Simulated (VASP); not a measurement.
# HRu4C in VASP: relaxation of the atoms with PBEsol

Aim: the relaxation of the atoms of HRu4C with PBEsol.

All numbers are computed with VASP 6.6.1; they aren't measurements. Logs are shortened: lines on timing, memory, paths and dates and some standing lists are left out, and cuts for length are marked.

### Step 1. The cell of the first run

The cell holds a slab with vacuum, 6 atoms: a = 2.690 Å, b = 2.690 Å, c = 26.478 Å, α = 90.00°, β = 90.00°, γ = 120.00°.

### Step 2. Relaxation of the atoms, PBEsol

INCAR reads:

```
PREC = Accurate
ENCUT = 520
EDIFF = 1E-7
ISMEAR = 0
SIGMA = 0.1
LREAL = False
LASPH = True
NELM = 120
ALGO = Normal
ISIF = 2
LWAVE = False
LCHARG = False
LDIPOL = True
IDIPOL = 3
DIPOL = 0.5 0.5 0.515
GGA = PS
IBRION = 2
NSW = 90
EDIFFG = -0.03
GGA_COMPAT = False
NELMIN = 4
NELMDL = -8
```

KPOINTS reads:

```
Automatic mesh
0
Gamma
  12 12 1
```

POSCAR reads:

```
HRu4C
1.0
    2.6895239995      0.0000000000      0.0000000000
   -1.3447619997      2.3291961076      0.0000000000
    0.0000000000      0.0000000000     26.4778814273
Ru C H
4 1 1
Selective dynamics
Direct
    0.6666666667      0.3333333333      0.3210226627  F F F
    0.3333333333      0.6666666667      0.4013146031  F F F
    0.6666666667      0.3333333333      0.4812772921  T T T
    0.3333333333      0.6666666667      0.5588865813  T T T
    0.3333333333      0.6666666667      0.6427301473  T T T
    0.3333333333      0.6666666667      0.6842742566  T T T
```

Potentials or basis: VASP PAW PBE potentials, release 64 (Ru_pv, C, H).

On the command line:

```sh
$ cat potpaw_PBE.64/Ru_pv/POTCAR potpaw_PBE.64/C/POTCAR potpaw_PBE.64/H/POTCAR > POTCAR
$ mpirun -np 1 vasp_std > vasp.out
```

OUTCAR:

```text
PREC = Accurate
   ENCUT = 520
   EDIFF = 1E-7
   ISMEAR = 0
   LREAL = False
   LASPH = True
   NELM = 120
   ISIF = 2
   GGA = PS
   IBRION = 2
   NSW = 90
   EDIFFG = -0.03
   NELMIN = 4
   NELMDL = -8

 ion  position               nearest neighbor table
   1  0.667  0.333  0.321-   2 2.63   2 2.63   2 2.63
   2  0.333  0.667  0.401-   3 2.63   3 2.63   3 2.63   1 2.63   1 2.63   1 2.63
   3  0.667  0.333  0.481-   4 2.58   4 2.58   4 2.58   2 2.63   2 2.63   2 2.63
   4  0.333  0.667  0.559-   5 2.22   3 2.58   3 2.58   3 2.58
   5  0.333  0.667  0.643-   6 1.10   4 2.22
   6  0.333  0.667  0.684-   5 1.10

  LATTYP: Found a hexagonal cell.
 ALAT       =     2.6895239995
 C/A-ratio  =     9.8448206568

  Lattice vectors:

 A1 = (   2.6895239995,   0.0000000000,   0.0000000000)
 A2 = (  -1.3447619997,   2.3291961076,   0.0000000000)
 A3 = (   0.0000000000,   0.0000000000,  26.4778814273)

Analysis of symmetry for initial positions (statically):
=====================================================================
 Subroutine PRICEL returns:
 Original cell was already a primitive cell.

 Routine SETGRP: Setting up the symmetry group for a
 hexagonal supercell.

 Subroutine GETGRP returns: Found  6 space group operations
 (whereof  6 operations were pure point group operations)
 out of a pool of 24 trial point group operations.

The static configuration has the point symmetry C_3v.

Analysis of symmetry for dynamics (positions and initial velocities):
=====================================================================
 Subroutine PRICEL returns:
 Original cell was already a primitive cell.

 Routine SETGRP: Setting up the symmetry group for a
 hexagonal supercell.

 Subroutine GETGRP returns: Found  6 space group operations
 (whereof  6 operations were pure point group operations)
 out of a pool of 24 trial point group operations.

The dynamic configuration has the point symmetry C_3v.

Analysis of constrained symmetry for selective dynamics:
=====================================================================
 Subroutine PRICEL returns:
 Original cell was already a primitive cell.

 Routine SETGRP: Setting up the symmetry group for a
 hexagonal supercell.

 Subroutine GETGRP returns: Found  6 space group operations
 (whereof  6 operations were pure point group operations)
 out of a pool of 24 trial point group operations.

The constrained configuration has the point symmetry C_3v.

 Subroutine INISYM returns: Found  6 space group operations
 (whereof  6 operations are pure point group operations),
 and found     1 'primitive' translations

----------------------------------------------------------------------------------------

                                     Primitive cell

  volume of cell :     165.8688

  direct lattice vectors                    reciprocal lattice vectors
     2.689523999  0.000000000  0.000000000     0.371813005  0.214666338  0.000000000
    -1.344762000  2.329196108  0.000000000     0.000000000  0.429332677  0.000000000
     0.000000000  0.000000000 26.477881427     0.000000000  0.000000000  0.037767372

  length of vectors
     2.689523999  2.689523999 26.477881427     0.429332677  0.429332677  0.037767372

  position of ions in fractional coordinates (direct lattice)
     0.666666667  0.333333333  0.321022663
     0.333333333  0.666666667  0.401314603
     0.666666667  0.333333333  0.481277292
     0.333333333  0.666666667  0.558886581
     0.333333333  0.666666667  0.642730147
     0.333333333  0.666666667  0.684274257

  ion indices of the primitive-cell ions
   primitive index   ion index
                 1           1
                 2           2
                 3           3
                 4           4
                 5           5
                 6           6

----------------------------------------------------------------------------------------

 KPOINTS: Automatic mesh

Automatic generation of k-mesh.
 Grid dimensions read from file:
 generate k-points for:   12   12    1

 Generating k-lattice:

  Cartesian coordinates                     Fractional coordinates (reciprocal lattice)
     0.030984417  0.017888862  0.000000000     0.083333333  0.000000000  0.000000000
     0.000000000  0.035777723  0.000000000     0.000000000  0.083333333  0.000000000
     0.000000000  0.000000000  0.037767372     0.000000000  0.000000000  1.000000000

  Length of vectors
     0.035777723  0.035777723  0.037767372

  Shift w.r.t. Gamma in fractional coordinates (k-lattice)
     0.000000000  0.000000000  0.000000000

 Subroutine IBZKPT returns following result:
 ===========================================

 Found     19 irreducible k-points:

 Following reciprocal coordinates:
            Coordinates               Weight
  0.000000  0.000000  0.000000      1.000000
  0.083333  0.000000  0.000000      6.000000
  0.166667  0.000000  0.000000      6.000000
  0.250000 -0.000000  0.000000      6.000000
  0.333333  0.000000  0.000000      6.000000
  0.416667 -0.000000  0.000000      6.000000
[... 11 lines left out ...]
  0.333333  0.250000  0.000000     12.000000
  0.333333  0.333333  0.000000      2.000000
   k-points           NKPTS =     19   k-points in BZ     NKDIM =     19   number of bands    NBANDS=     36
   number of dos      NEDOS =    301   number of ions     NIONS =      6
   total plane-waves  NPLWV =  80000
   dimension x,y,z NGX =    20 NGY =   20 NGZ =  200
   dimension x,y,z NGXF=    40 NGYF=   40 NGZF=  400
   ions per type =               4   1   1
   NGX,Y,Z   is equivalent  to a cutoff of  12.36, 12.36, 12.56 a.u.
   NGXF,Y,Z  is equivalent  to a cutoff of  24.72, 24.72, 25.11 a.u.
 SYSTEM =  unknown system
   PREC   = accura    normal or accurate (medium, high low for compatibility)
   ISTART =      0    job   : 0-new  1-cont  2-samecut
   ICHARG =      2    charge: 1-file 2-atom 10-const
   ISPIN  =      1    spin polarized calculation?
   LNONCOLLINEAR =      F non collinear calculations
   LSORBIT =      F    spin-orbit coupling
   LASPH  =      T    aspherical Exc in radial PAW
   ENCUT  =  520.0 eV  38.22 Ry    6.18 a.u.   5.00  5.00 49.23*2*pi/ulx,y,z
   NELM   =    120;   NELMIN=  4; NELMDL= -8     # of ELM steps
   EDIFF  = 0.1E-06   stopping-criterion for ELM
   LREAL  =      F    real-space projection
   EDIFFG = -.3E-01   stopping-criterion for IOM
   NSW    =     90    number of steps for IOM
   IBRION =      2    ionic relax: 0-MD 1-quasi-New 2-CG
   NFREE  =      1    steps in history (QN), initial steepest desc. (CG)
   ISIF   =      2    stress and relaxation
   ISYM   =      2    0-nonsym 1-usesym 2-fastsym
   POTIM  = 0.5000    time-step for ionic-motion
   TEBEG  =    0.0;   TEEND  =   0.0 temperature during run
   PSTRESS=    0.0 pullay stress
   NELECT =      61.0000    total number of electrons
   NUPDOWN=      -1.0000    fix difference up-down
   EMIN   =  10.00;   EMAX   =-10.00  energy-range for DOS
   EFERMI =   0.00;   METHOD = LEGACY
   ISMEAR =     0;   SIGMA  =   0.10  broadening in eV -4-tet -1-fermi 0-gaus
   EFERMI_NEDOS =   21; number of points for ismear=-14 and -15
   IALGO  =     38    algorithm
   IMIX   =      4    mixing-type and parameters
     AMIX     =   0.40;   BMIX     =  1.00
     AMIX_MAG =   1.60;   BMIX_MAG =  1.00
  volume/ion in A,a.u.               =      27.64       186.56
  Fermi-wavevector in a.u.,A,eV,Ry     =   1.172906  2.216471 18.717650  1.375708
  Thomas-Fermi vector in A             =   2.309327
   LORBIT       =      0    0 simple, 1 ext, 2 COOP (PROOUT), +10 PAW based schemes
   GGA     = PS    functional components
   LHFCALC =     F    Hartree Fock is set to
   AEXX    =    0.0000 exact exchange contribution
   IVDW    =     0    specifies the selected vdW correction
   LEPSILON=     F    determine dielectric tensor
   LRPA    =     F    only Hartree local field effects (RPA)
 conjugate gradient relaxation of ions
 non-spin polarized calculation
 Gauss-broadening in eV      SIGMA  =   0.10
  energy-cutoff  :      520.00
  volume of cell :      165.87
 maximum number of plane-waves:      4519
 NGX is ok and might be reduce to    20
   NGX =  9   NGY =  9   NGZ = 99

 dipolmoment           0.000000      0.000000      0.398169 electrons x Angstroem

--------------------------------------- Ionic step        1  -------------------------------------------

 number of electron      61.0000019 magnetization

 Free energy of the ion-electron system (eV)
  ---------------------------------------------------
  ext. energy  EPLUGINS =         0.00000000
  ---------------------------------------------------
  free energy    TOTEN  =       -48.32671529 eV

  energy without entropy =      -48.29677771  energy(sigma->0) =      -48.31174650

------------------------ aborting loop because EDIFF is reached ----------------------------------------

  FORCE on cell =-STRESS in cart. coord.  units (eV):
  Direction    XX          YY          ZZ          XY          YZ          ZX
  --------------------------------------------------------------------------------------
  -------------------------------------------------------------------------------------
  Total       -4.0616291     -4.0616291     -6.5593720     -0.0000000      0.0000000      0.0000000
  in kB      -39.2325138    -39.2325138    -63.3589733     -0.0000000      0.0000000      0.0000000
  external PRESSURE =     -47.2746670 kB  Pullay stress =       0.0000000 kB
[... 101 lines left out ...]
  FREE ENERGIE OF THE ION-ELECTRON SYSTEM (eV)
  ---------------------------------------------------
  free  energy   TOTEN  =       -48.7908629722 eV

  energy  without entropy=      -48.7680654029  energy(sigma->0) =      -48.77946419

[... ionic steps 4 to 24 ...]

--------------------------------------- Ionic step       25  -------------------------------------------

 number of electron      61.0000008 magnetization

------------------------ aborting loop because EDIFF is reached ----------------------------------------
[... 75 lines left out ...]
--------------------------------------- Ionic step       27  -------------------------------------------

 number of electron      61.0000009 magnetization

 dipolmoment           0.000000      0.000000     -0.097055 electrons x Angstroem

 Free energy of the ion-electron system (eV)
  ---------------------------------------------------
  ext. energy  EPLUGINS =         0.00000000
  ---------------------------------------------------
  free energy    TOTEN  =       -49.33808104 eV

  energy without entropy =      -49.31618432  energy(sigma->0) =      -49.32713268

 E-fermi :   2.2878     XC(G=0):  -6.1702

 val. band max:        2.2502234205   @ k =   0.2500   0.1667   0.0000
 cond. band min:       2.2994412518   @ k =   0.3333   0.1667   0.0000
 fundamental gap:      0.0492178313
 Fermi energy:         2.2877756399

 k-point     1 :       0.0000    0.0000    0.0000
  band No.  band energies     occupation
      1     -41.3510      2.00000
      2     -41.1516      2.00000
      3     -40.5697      2.00000
      4     -40.5206      2.00000
      5     -40.5206      2.00000
      6     -40.2608      2.00000
[... 730 lines left out ...]
     35       3.5354      0.00000
     36       5.4082      0.00000

------------------------ aborting loop because EDIFF is reached ----------------------------------------

 vacuum level on the upper side and lower side of the slab       (xc-potential included)        -1.432         1.298

  FORCE on cell =-STRESS in cart. coord.  units (eV):
  Direction    XX          YY          ZZ          XY          YZ          ZX
  --------------------------------------------------------------------------------------
  -------------------------------------------------------------------------------------
  Total       -1.1038024     -1.1038024     -2.2670327     -0.0000000     -0.0000000      0.0000000
  in kB      -10.6619638    -10.6619638    -21.8979599     -0.0000000     -0.0000000      0.0000000
  external PRESSURE =     -14.4072958 kB  Pullay stress =       0.0000000 kB
[... 21 lines left out ...]
  FREE ENERGIE OF THE ION-ELECTRON SYSTEM (eV)
  ---------------------------------------------------
  free  energy   TOTEN  =       -49.3380810450 eV

  energy  without entropy=      -49.3161843150  energy(sigma->0) =      -49.32713268

 reached required accuracy - stopping structural energy minimisation

 vacuum level on the upper side and lower side of the slab         4.648         7.439
```

Wall time 40 min (1 thread of Intel Xeon Platinum 8559C (Emerald Rapids), shared host); peak memory 0.33 GiB.

Results:

```
Free energy               : -49.3381 eV
Energy gained by relaxing : 168.6 meV/atom
Ionic steps               : 27
Band gap on the k mesh    : zero (an odd number of electrons rules out a gap without spin polarisation)
```

Step by step:
```csv
step,energy change (eV),largest force on free atoms (eV/Å),pressure (GPa)
1,0.0000,2.5937,-4.73
2,-0.3996,2.8772,-5.55
3,-0.4641,3.6270,-4.77
4,-0.6366,3.5956,-3.01
5,-0.6371,3.7415,-2.91
6,-0.9377,1.6115,-2.77
7,-0.9828,0.3504,-2.50
8,-0.9830,0.1885,-2.53
9,-0.9846,0.1674,-2.49
10,-0.9883,0.2406,-2.38
11,-0.9903,0.4433,-2.13
12,-0.9913,0.3931,-2.13
13,-0.9934,0.3042,-2.14
14,-0.9935,0.5405,-2.14
15,-0.9941,0.3551,-2.14
16,-0.9970,0.3500,-2.12
17,-1.0011,0.3464,-2.07
18,-1.0044,0.2613,-2.01
19,-1.0077,0.3688,-1.86
20,-1.0099,0.1671,-1.67
21,-1.0103,0.1422,-1.54
22,-1.0108,0.0871,-1.49
23,-1.0112,0.0530,-1.41
24,-1.0113,0.0463,-1.42
25,-1.0113,0.0335,-1.43
26,-1.0114,0.0576,-1.45
27,-1.0114,0.0284,-1.44
```

Final structure:
```xyz
6
Lattice="2.6895 0.0000 0.0000 -1.3448 2.3292 0.0000 0.0000 0.0000 26.4779" Properties=species:S:1:pos:R:3 pbc="T T T"
Ru    1.3448    0.7764    8.5000
Ru    0.0000    1.5528   10.6260
Ru    1.3448    0.7764   12.7118
Ru    0.0000    1.5528   15.0092
C     0.0000    1.5528   16.7486
H     0.0000    1.5528   17.8514
```

Caveat: the PAW data sets were made with another functional, which shifts forces and pressure a little.

The gap in the log of VASP goes by the Fermi energy; the results here count the filled bands.